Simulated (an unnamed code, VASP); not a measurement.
# Cross-check of MgV2O4 (Magnesiocoulsonite) between VASP and the unnamed code

One calculation is typed for both programs; each brings its own data sets and cutoff. How far apart do they land? The cell is taken from a series of VASP runs on this material, whose earlier steps may have relaxed, scaled or displaced it; both programs get it as it stands. Other levels of theory on this material are compared in a session of their own.

Main program and level: unnamed code; plane waves, with VASP 6.6.1 beside it; single point at r2SCAN.

## Step 1: Starting point

It takes space group Fd-3m (No. 227, cubic). Conventional cell: a = 8.420 Å, b = 8.420 Å, c = 8.420 Å, α = 90.00°, β = 90.00°, γ = 90.00°. V has 6 O at 2.03 Å nearest. Nearest to Mg lie 4 O at 1.95 Å. Nearest to O lie 1 Mg at 1.95 Å and 3 V at 2.03 Å. Farther neighbours and most contacts between anions are not listed.

## Step 2: unnamed code: single point, r2SCAN

The unnamed code runs on its default PAW (the set named soft_2) files.

A single point gives forces, pressure and levels at one fixed geometry, so differences don't come from the geometry; what else differs is listed under the comparison.

Contents of input.yaml:

```yaml
crystal:
  lattice:
    - [0.0, 4.21, 4.21]
    - [4.21, 0.0, 4.21]
    - [4.21, 4.21, 0.0]
  atoms:
    - { symbol: V, position: [0.125, 0.625, 0.125], spin: 2.0 }
    - { symbol: V, position: [0.125, 0.125, 0.625], spin: -2.0 }
    - { symbol: V, position: [0.625, 0.125, 0.125], spin: 2.0 }
    - { symbol: V, position: [0.125, 0.125, 0.125], spin: -2.0 }
    - { symbol: Mg, position: [0.75, 0.75, 0.75] }
    - { symbol: Mg, position: [0.5, 0.5, 0.5] }
    - { symbol: O, position: [0.366, 0.366, 0.902] }
    - { symbol: O, position: [0.884, 0.348, 0.884] }
    - { symbol: O, position: [0.366, 0.366, 0.366] }
    - { symbol: O, position: [0.348, 0.884, 0.884] }
    - { symbol: O, position: [0.366, 0.902, 0.366] }
    - { symbol: O, position: [0.884, 0.884, 0.348] }
    - { symbol: O, position: [0.902, 0.366, 0.366] }
    - { symbol: O, position: [0.884, 0.884, 0.884] }
hamiltonian:
  xc: r2scan
  pseudopotentials: { kind: paw }
magnetization:
  spin_polarized: true
kpoints:
  mp_grid: { grid: [6, 6, 6] }
scf:
  occupations: { method: methfessel_paxton, width: 0.15 }
  n_extra_bands: 13
output:
  forces: true
  stress: true
  eigenvalues: true
  write_density: true
  write_potential: true
  elf: true
  volumetric_format: npy
```

Started as:

```sh
> dft run input.yaml --threads 4 --pin off --max-ram 9216MiB --backend cpu --events-out ev --progress --plain --runs-dir out
```

Numbers of over 12 decimals in the logs are rounded to 6 here.

Log:

```text
scf.n_extra_bands = 13 over 60 filled bands (N_el = 120.0): the run solves 73 bands
Engine: dft, x86_64-unknown-linux-gnu
Pseudopotentials: kind: paw
Pseudopotential: V, paw, valence charge 13, recommended cutoff 500 eV (meta_gga), V.paw
Pseudopotential: Mg, paw, valence charge 10, recommended cutoff 500 eV (meta_gga), Mg.paw
Pseudopotential: O, paw, valence charge 6, recommended cutoff 500 eV (meta_gga), O.paw
Functional definition: r2SCAN
  parameter k0 = 0.174
  parameter k1 = 0.065
  parameter a1 = 4.9479
  exchange = r2scan_x(k0 = k0, k1 = k1, a1 = a1)
  correlation = r2scan_c
Crystal: 14 atoms, lattice volume = 149.237 Å³
Basis set: ecut = 500 eV, 3767 PW (Γ), exchange–correlation on 180×180×180 points (64 copies of the dense FFT grid, shifted against one another)
Bands: 73, of which v1, the nominal top of the filled ones, is band 60 counted from 1 (59 counted from 0)
Symmetry: 8 space group operations
Space group: Imma (ITA 74), of the structure as read, at distance tolerance 5.3e-5 Å
Magnetic group: BNS 141.555 (UNI 1215), of the structure as read, at distance tolerance 5.3e-5 Å
k-points: 46 of 216
Non-local potential: V, projectors of the file, l = 0: 3, l = 1: 2, l = 2: 3, l = 3: 1
Non-local potential: Mg, projectors of the file, l = 0: 3, l = 1: 2, l = 2: 1
Non-local potential: O, projectors of the file, l = 0: 2, l = 1: 2, l = 2: 1
PAW form: soft (Blöchl's): semilocal exchange-correlation on the pseudo side does not see the compensation charge
PAW frozen core: V, regenerated for the run's functional (the file was generated under x = pbe(κ = 0.804, μ = 0.219515), c = pbe(β = 0.066725))
PAW frozen core: Mg, regenerated for the run's functional (the file was generated under x = pbe(κ = 0.804, μ = 0.219515), c = pbe(β = 0.066725))
PAW frozen core: O, regenerated for the run's functional (the file was generated under x = pbe(κ = 0.804, μ = 0.219515), c = pbe(β = 0.066725))
PAW one-centre angular grid: V, 590 points (default); XC on 160 Gauss nodes
PAW one-centre angular grid: Mg, 302 points (default); XC on 224 Gauss nodes
PAW one-centre angular grid: O, 302 points (default); XC on 160 Gauss nodes
Initial density: superposition of atomic densities (chi_scale 0.1, normalization cell, long waves kept (reshape's long-wave potential 0.00 eV rms))
Starting moments: Σ|m| = 8 μB on 4 of 14 sites
Starting magnetic order: altermagnet, d-wave, planar spin-momentum locking; spin-degenerate planes through Γ normal to [1 -1 -1], [1 -1 1] of the run's lattice
Initial wavefunctions: pseudopotential atomic-orbital guess
Functional: x = r2scan, c = r2scan; τ floored in thin density (d = 2e-4 eV/Å³)
SCF iter   1: F=—  HF=-20084.646251 eV  |F-HF|=—  |Δ(HF+E_count)|=         —  Δρ=4.00e-2 (↑4.00e-2 ↓4.00e-2)  dr2=6.69e0  dr2_τ=2.18e-1  dr2_m=5.28e-1  M=-0.002 μB ∫|m|=7.560 μB  β_m=0.30  ethr=3.10e-3  ⟨swp⟩=5.1  Hψ=22726  notcnv=0
Mixer restart at iter 1: flushing history
preconditioner: auto → Kerker (q_TF=auto, 2.631 Å⁻¹)  [metal: Δε(μ)=0.007 eV  Ē_g=10.426 eV  σ=0.150 eV  W_gap=0.02  n_scr=58 (ndim 8)  ℏωp=25.8 eV  f_vac=0.000  D(μ)=11.96/eV (n_scr^D=136)]
spin=Collinear: Kerker preconditioning applied to the charge; magnetization (m = ρ↑ − ρ↓) channel mixes plain (no charge-response kernel on spin).
SCF iter   2: F=—  HF=-20086.134712 eV  |F-HF|=—  |Δ(HF+E_count)|=    1.49e0  Δρ=3.11e-2 (↑3.11e-2 ↓3.11e-2)  dr2=4.41e0  dr2_τ=4.79e-2  dr2_m=3.40e-1  M=0.000 μB ∫|m|=7.621 μB  β_m=0.30  ethr=3.10e-3  ⟨swp⟩=2.0  Hψ=8304  notcnv=0  defer=436  κ⁻¹=1.0e0(r=1)
SCF iter   3: F=—  HF=-20087.311041 eV  |F-HF|=—  |Δ(HF+E_count)|=    1.18e0  Δρ=1.20e-2 (↑1.20e-2 ↓1.20e-2)  dr2=1.33e0  dr2_τ=9.36e-3  dr2_m=2.84e-2  M=0.000 μB ∫|m|=7.706 μB  β_m=0.30  ethr=3.10e-3  ⟨swp⟩=2.7  Hψ=12556  notcnv=0  defer=436  κ⁻¹=1.3e-1(r=2)
SCF iter   4: F=—  HF=-20087.174900 eV  |F-HF|=—  |Δ(HF+E_count)|=   1.36e-1  Δρ=8.41e-3 (↑8.41e-3 ↓8.41e-3)  dr2=4.46e-1  dr2_τ=6.69e-3  dr2_m=1.42e-2  M=0.000 μB ∫|m|=7.742 μB  β_m=0.30  ethr=1.11e-3  ⟨swp⟩=3.4  Hψ=14146  notcnv=0  defer=400  κ⁻¹=1.1e-2(r=3)
SCF iter   5: F=—  HF=-20087.368992 eV  |F-HF|=—  |Δ(HF+E_count)|=   1.94e-1  Δρ=3.20e-3 (↑3.20e-3 ↓3.20e-3)  dr2=8.32e-2  dr2_τ=1.24e-3  dr2_m=1.73e-3  M=0.000 μB ∫|m|=7.739 μB  β_m=0.30  ethr=3.72e-4  ⟨swp⟩=2.0  Hψ=13032  notcnv=0  defer=400  κ⁻¹=2.6e-3(r=4)
SCF iter   6: F=—  HF=-20087.378524 eV  |F-HF|=—  |Δ(HF+E_count)|=         —  Δρ=2.39e-3 (↑2.39e-3 ↓2.39e-3)  dr2=2.09e-2  dr2_τ=4.56e-4  dr2_m=9.07e-4  M=-0.000 μB ∫|m|=7.720 μB  β_m=0.30  ethr=6.93e-5  ⟨swp⟩=2.0  Hψ=10042  notcnv=0  defer=400
Mixer restart at iter 6: flushing history
SCF iter   7: F=—  HF=-20087.378370 eV  |F-HF|=—  |Δ(HF+E_count)|=   1.55e-4  Δρ=1.76e-3 (↑1.76e-3 ↓1.76e-3)  dr2=1.31e-2  dr2_τ=2.40e-4  dr2_m=5.31e-4  M=-0.000 μB ∫|m|=7.716 μB  β_m=0.30  ethr=1.74e-5  ⟨swp⟩=1.0  Hψ=6716  notcnv=0  defer=400  κ⁻¹=1.0e0(r=1)
SCF iter   8: F=—  HF=-20087.379907 eV  |F-HF|=—  |Δ(HF+E_count)|=   1.54e-3  Δρ=7.69e-4 (↑7.69e-4 ↓7.69e-4)  dr2=4.48e-3  dr2_τ=2.81e-5  dr2_m=7.98e-5  M=-0.000 μB ∫|m|=7.709 μB  β_m=0.30  ethr=1.09e-5  ⟨swp⟩=2.0  Hψ=12978  notcnv=0  defer=400  κ⁻¹=1.1e-2(r=2)
[...]
iter 1 solved again at ethr=4.68e-9 eV; its pass at ethr=8.33e-7 eV (dr2=5.62e-6 eV) is discarded
SCF iter   1: F=-20087.578738 eV  HF=-20087.578727 eV  |F-HF|=1.03e-5  |Δ(HF+E_count)|=         —  Δρ=8.44e-5 (↑8.43e-5 ↓8.44e-5)  dr2=5.62e-6  dr2_τ=3.05e-7  dr2_m=4.85e-6  M=0.000 μB ∫|m|=7.736 μB  ethr=4.68e-9  ⟨swp⟩=1.0  Hψ=73474  notcnv=0
preconditioner: auto → Resta (q_TF=auto, 2.631 Å⁻¹)  ε∞=6.9  [insulator: Δε(μ)=0.496 eV  Ē_g=10.633 eV  σ=0.100 eV  W_gap=0.84  n_scr=58 (ndim 8)  ℏωp=25.8 eV  f_vac=0.044  D(μ)=0.97/eV (n_scr^D=0)  ε∞_Penn≈6.9]
spin=Collinear: Resta preconditioning applied to the charge; magnetization (m = ρ↑ − ρ↓) channel mixes plain (no charge-response kernel on spin).
SCF iter   2: F=-20086.724639 eV  HF=-20087.516792 eV  |F-HF|=7.92e-1  |Δ(HF+E_count)|=   6.19e-2  Δρ=1.26e-2 (↑1.26e-2 ↓1.24e-2)  dr2=9.04e-1  dr2_τ=8.00e-3  dr2_m=7.91e-2  M=-0.005 μB ∫|m|=7.713 μB  ethr=8.33e-7  ⟨swp⟩=1.0  Hψ=93049  notcnv=0
preconditioner: auto → Kerker (q_TF=auto, 2.631 Å⁻¹)  [metal: Δε(μ)=0.004 eV  Ē_g=10.628 eV  σ=0.100 eV  W_gap=0.01  n_scr=58 (ndim 8)  ℏωp=25.8 eV  f_vac=0.043  D(μ)=5.09/eV (n_scr^D=50)]
spin=Collinear: Kerker preconditioning applied to the charge; magnetization (m = ρ↑ − ρ↓) channel mixes plain (no charge-response kernel on spin).
SCF iter   3: F=-20087.566864 eV  HF=-20087.573685 eV  |F-HF|=6.82e-3  |Δ(HF+E_count)|=   5.69e-2  Δρ=1.36e-3 (↑1.35e-3 ↓1.36e-3)  dr2=7.98e-3  dr2_τ=1.72e-4  dr2_m=4.80e-4  M=0.000 μB ∫|m|=7.719 μB  ethr=1.83e-6  ⟨swp⟩=1.0  Hψ=50687  notcnv=0
SCF iter   4: F=-20087.578695 eV  HF=-20087.578725 eV  |F-HF|=2.98e-5  |Δ(HF+E_count)|=   5.04e-3  Δρ=8.09e-5 (↑7.53e-5 ↓8.09e-5)  dr2=3.55e-5  dr2_τ=3.42e-7  dr2_m=2.91e-6  M=-0.000 μB ∫|m|=7.737 μB  ethr=8.33e-7  ⟨swp⟩=1.0  Hψ=39238  notcnv=0
an SCF along what the orbitals of the run's state read of its open shells (or to have them read: on a GPU, or by another smearing), with 6 of the crystal's symmetry operations given up (112 k-points in place of 46), reached no lower state that the run goes on to. This is no proof of a minimum
WARN: on these k-points the computed levels leave a gap of 0.5156 eV at the electron count, 3.4 widths of the methfessel_paxton smearing (0.1500 eV); against the step filling of these same bands (every level under the gap full, every level over it empty) smearing changes F+E_penalty+E_count by +0.161 meV and its σ→0 estimate by -0.263 meV; at least one of the two is larger in size than the energy tolerance (0.100 meV [...]
this state was not tested for a lower state beside it, because cold or Methfessel-Paxton smearing, or corrected tetrahedra, fill the levels in a way that the test cannot read (fill_not_monotonic; see scf.lower_state_search)
SCF converged after 4 iterations
Magnetization: -0.0000 μB (60.0000 up, 60.0000 down)
Absolute magnetization: 7.7510 μB (∫|ρ↑−ρ↓|, with the PAW one-centre terms)
Spin contamination: 3.7953 ħ² per cell (⟨S²⟩ above its minimum at these occupations)
Per-site moments (μB) at R_I (Å): [(1.489412, 0.838220), (-1.489180, 0.838220), (1.462264, 0.838220), (-1.462529, 0.838220), (4.9609591724364005e-8, 0.806123), (4.960959167298276e-8, 0.806123), (0.011824, 0.806123), (-0.012056, 0.806123), (-0.020891, 0.806123), (0.021137, 0.806123), (-0.012056, 0.806123), (0.011824, 0.806123), (0.021137, 0.806123), (-0.020891, 0.806123)]
Free energy (F): -20087.568950 eV
Harris-Foulkes:  -20087.568950 eV  (|F-HF|=5.32e-8)
Internal energy: -20087.570645 eV  (E = F + TS)
E sigma→0 (E₀):  -20087.569374 eV
Entropy (-TS):   0.001694 eV (0.121 meV/atom)
Fermi energy:    11.020846 eV
Step filling:    the computed levels leave a gap of 0.5156 eV = 3.4 smearing widths at the electron count; against every level under it full and every level over it empty, smearing changes F+E_penalty+E_count by +0.161 meV and its σ→0 estimate by -0.263 meV
--- Per-component energies (eV) ---
  E_band       = -1581.456043
  E_kinetic    = 2908.467452
  E_local      = -10320.934689  (includes V_loc(G=0)·N_el)
  E_nonlocal   = 392.583640
  E_hartree    = 4096.555961
  E_xc         = -1151.494400
  E_vxc        = -1664.376387  (∫ρ·V_xc dr)
  E_paw        = -6360.106191  (= ΣΔE_a)
  E_vpaw       = -1198.594350  (= ΣTr[D̂ρ^β])
  E_aug_tail   = 0.008740  (compensation charges beyond the density's cutoff)
  E_vtau       = 108.279067  (kinetic-family band-sum trace: ∫τ·v_τ [+ j·A + Jᵃ·Aᵃ] dr)
  E_ewald      = -9651.280089
  E_core_change = -1.371067  (= ΣΔE_core)
  E_smearing   = 0.001694  (= −TS)
  E_closure    = -0.000000  (closes the sum)
  Σ components = -20087.568950   (vs F -20087.568950, Δ=0.00e0)
--- Forces (eV/Å), atoms counted from 1 ---
  atom   1  V      0.00000000     0.00000000     0.00000000
  atom   2  V      0.00000000     0.00000000     0.00000000
  atom   3  V      0.00000000     0.00000000     0.00000000
  atom   4  V      0.00000000     0.00000000     0.00000000
  atom   5  Mg     0.01207195    -0.00036098     0.00000983
  atom   6  Mg    -0.01207195     0.00036098    -0.00000983
  atom   7  O      0.24538507     0.07566318    -0.22039698
  atom   8  O     -0.24298741     0.07591585    -0.22330942
  atom   9  O     -0.27416984    -0.39482355     0.10460803
  atom  10  O      0.27688241    -0.39489074     0.10800787
  atom  11  O      0.24298741    -0.07591585     0.22330942
  atom  12  O     -0.24538507    -0.07566318     0.22039698
  atom  13  O     -0.27688241     0.39489074    -0.10800787
  atom  14  O      0.27416984     0.39482355    -0.10460803
  max |Σ_I F_I| component: 2.78e-17 eV/Å
--- Stress (GPa, compression-positive) ---
       -4.059343       0.002236       0.000082
        0.002304      -3.438869      -0.042555
        0.000064      -0.042525       0.768980
  P = ⅓ Tr σ = -2.2431 GPa (-22.431 kbar)
--- Band table (eV; the first three rows and the last of 224) ---
  k-point 0 ↑: bands = [... 56 lower, 9.9006, 9.9872, 10.1852, 10.3196, 11.3558, 11.6723, 12.4959, 12.9408, ... 9 higher]
  k-point 1 ↑: bands = [... 56 lower, 9.9889, 10.0799, 10.2579, 10.3527, 11.3914, 11.6870, 12.5591, 12.9441, ... 9 higher]
  k-point 2 ↑: bands = [... 56 lower, 10.1277, 10.2109, 10.3858, 10.4475, 11.4514, 11.7210, 12.7066, 12.9412, ... 9 higher]
  k-point 111 ↓: bands = [... 56 lower, 10.3410, 10.3592, 10.4615, 10.6556, 11.3186, 11.5282, 12.5553, 12.8431, ... 9 higher]
```

Wall time 21 min (4 threads of AMD EPYC 9R14 (Zen 4), shared host); peak memory 7.6 GiB; 81 min of CPU time.

The run ends at a pressure of -2.24 GPa, with forces up to 0.49 eV/Å.

[end of part 1 of 2]

[Lines on the potential files, build, host, timing and source positions are cut from VASP's logs without a mark.]

[Logs are printed without paths, hosts, clocks, repeated set-up lines and the standing remarks that a program may print on its own settings, such as how far it seeks lower states.]

[Hosts, paths, dates, database ids (printed as entryN), source tags and the programs' standing remarks are cut or masked in the printed files.]
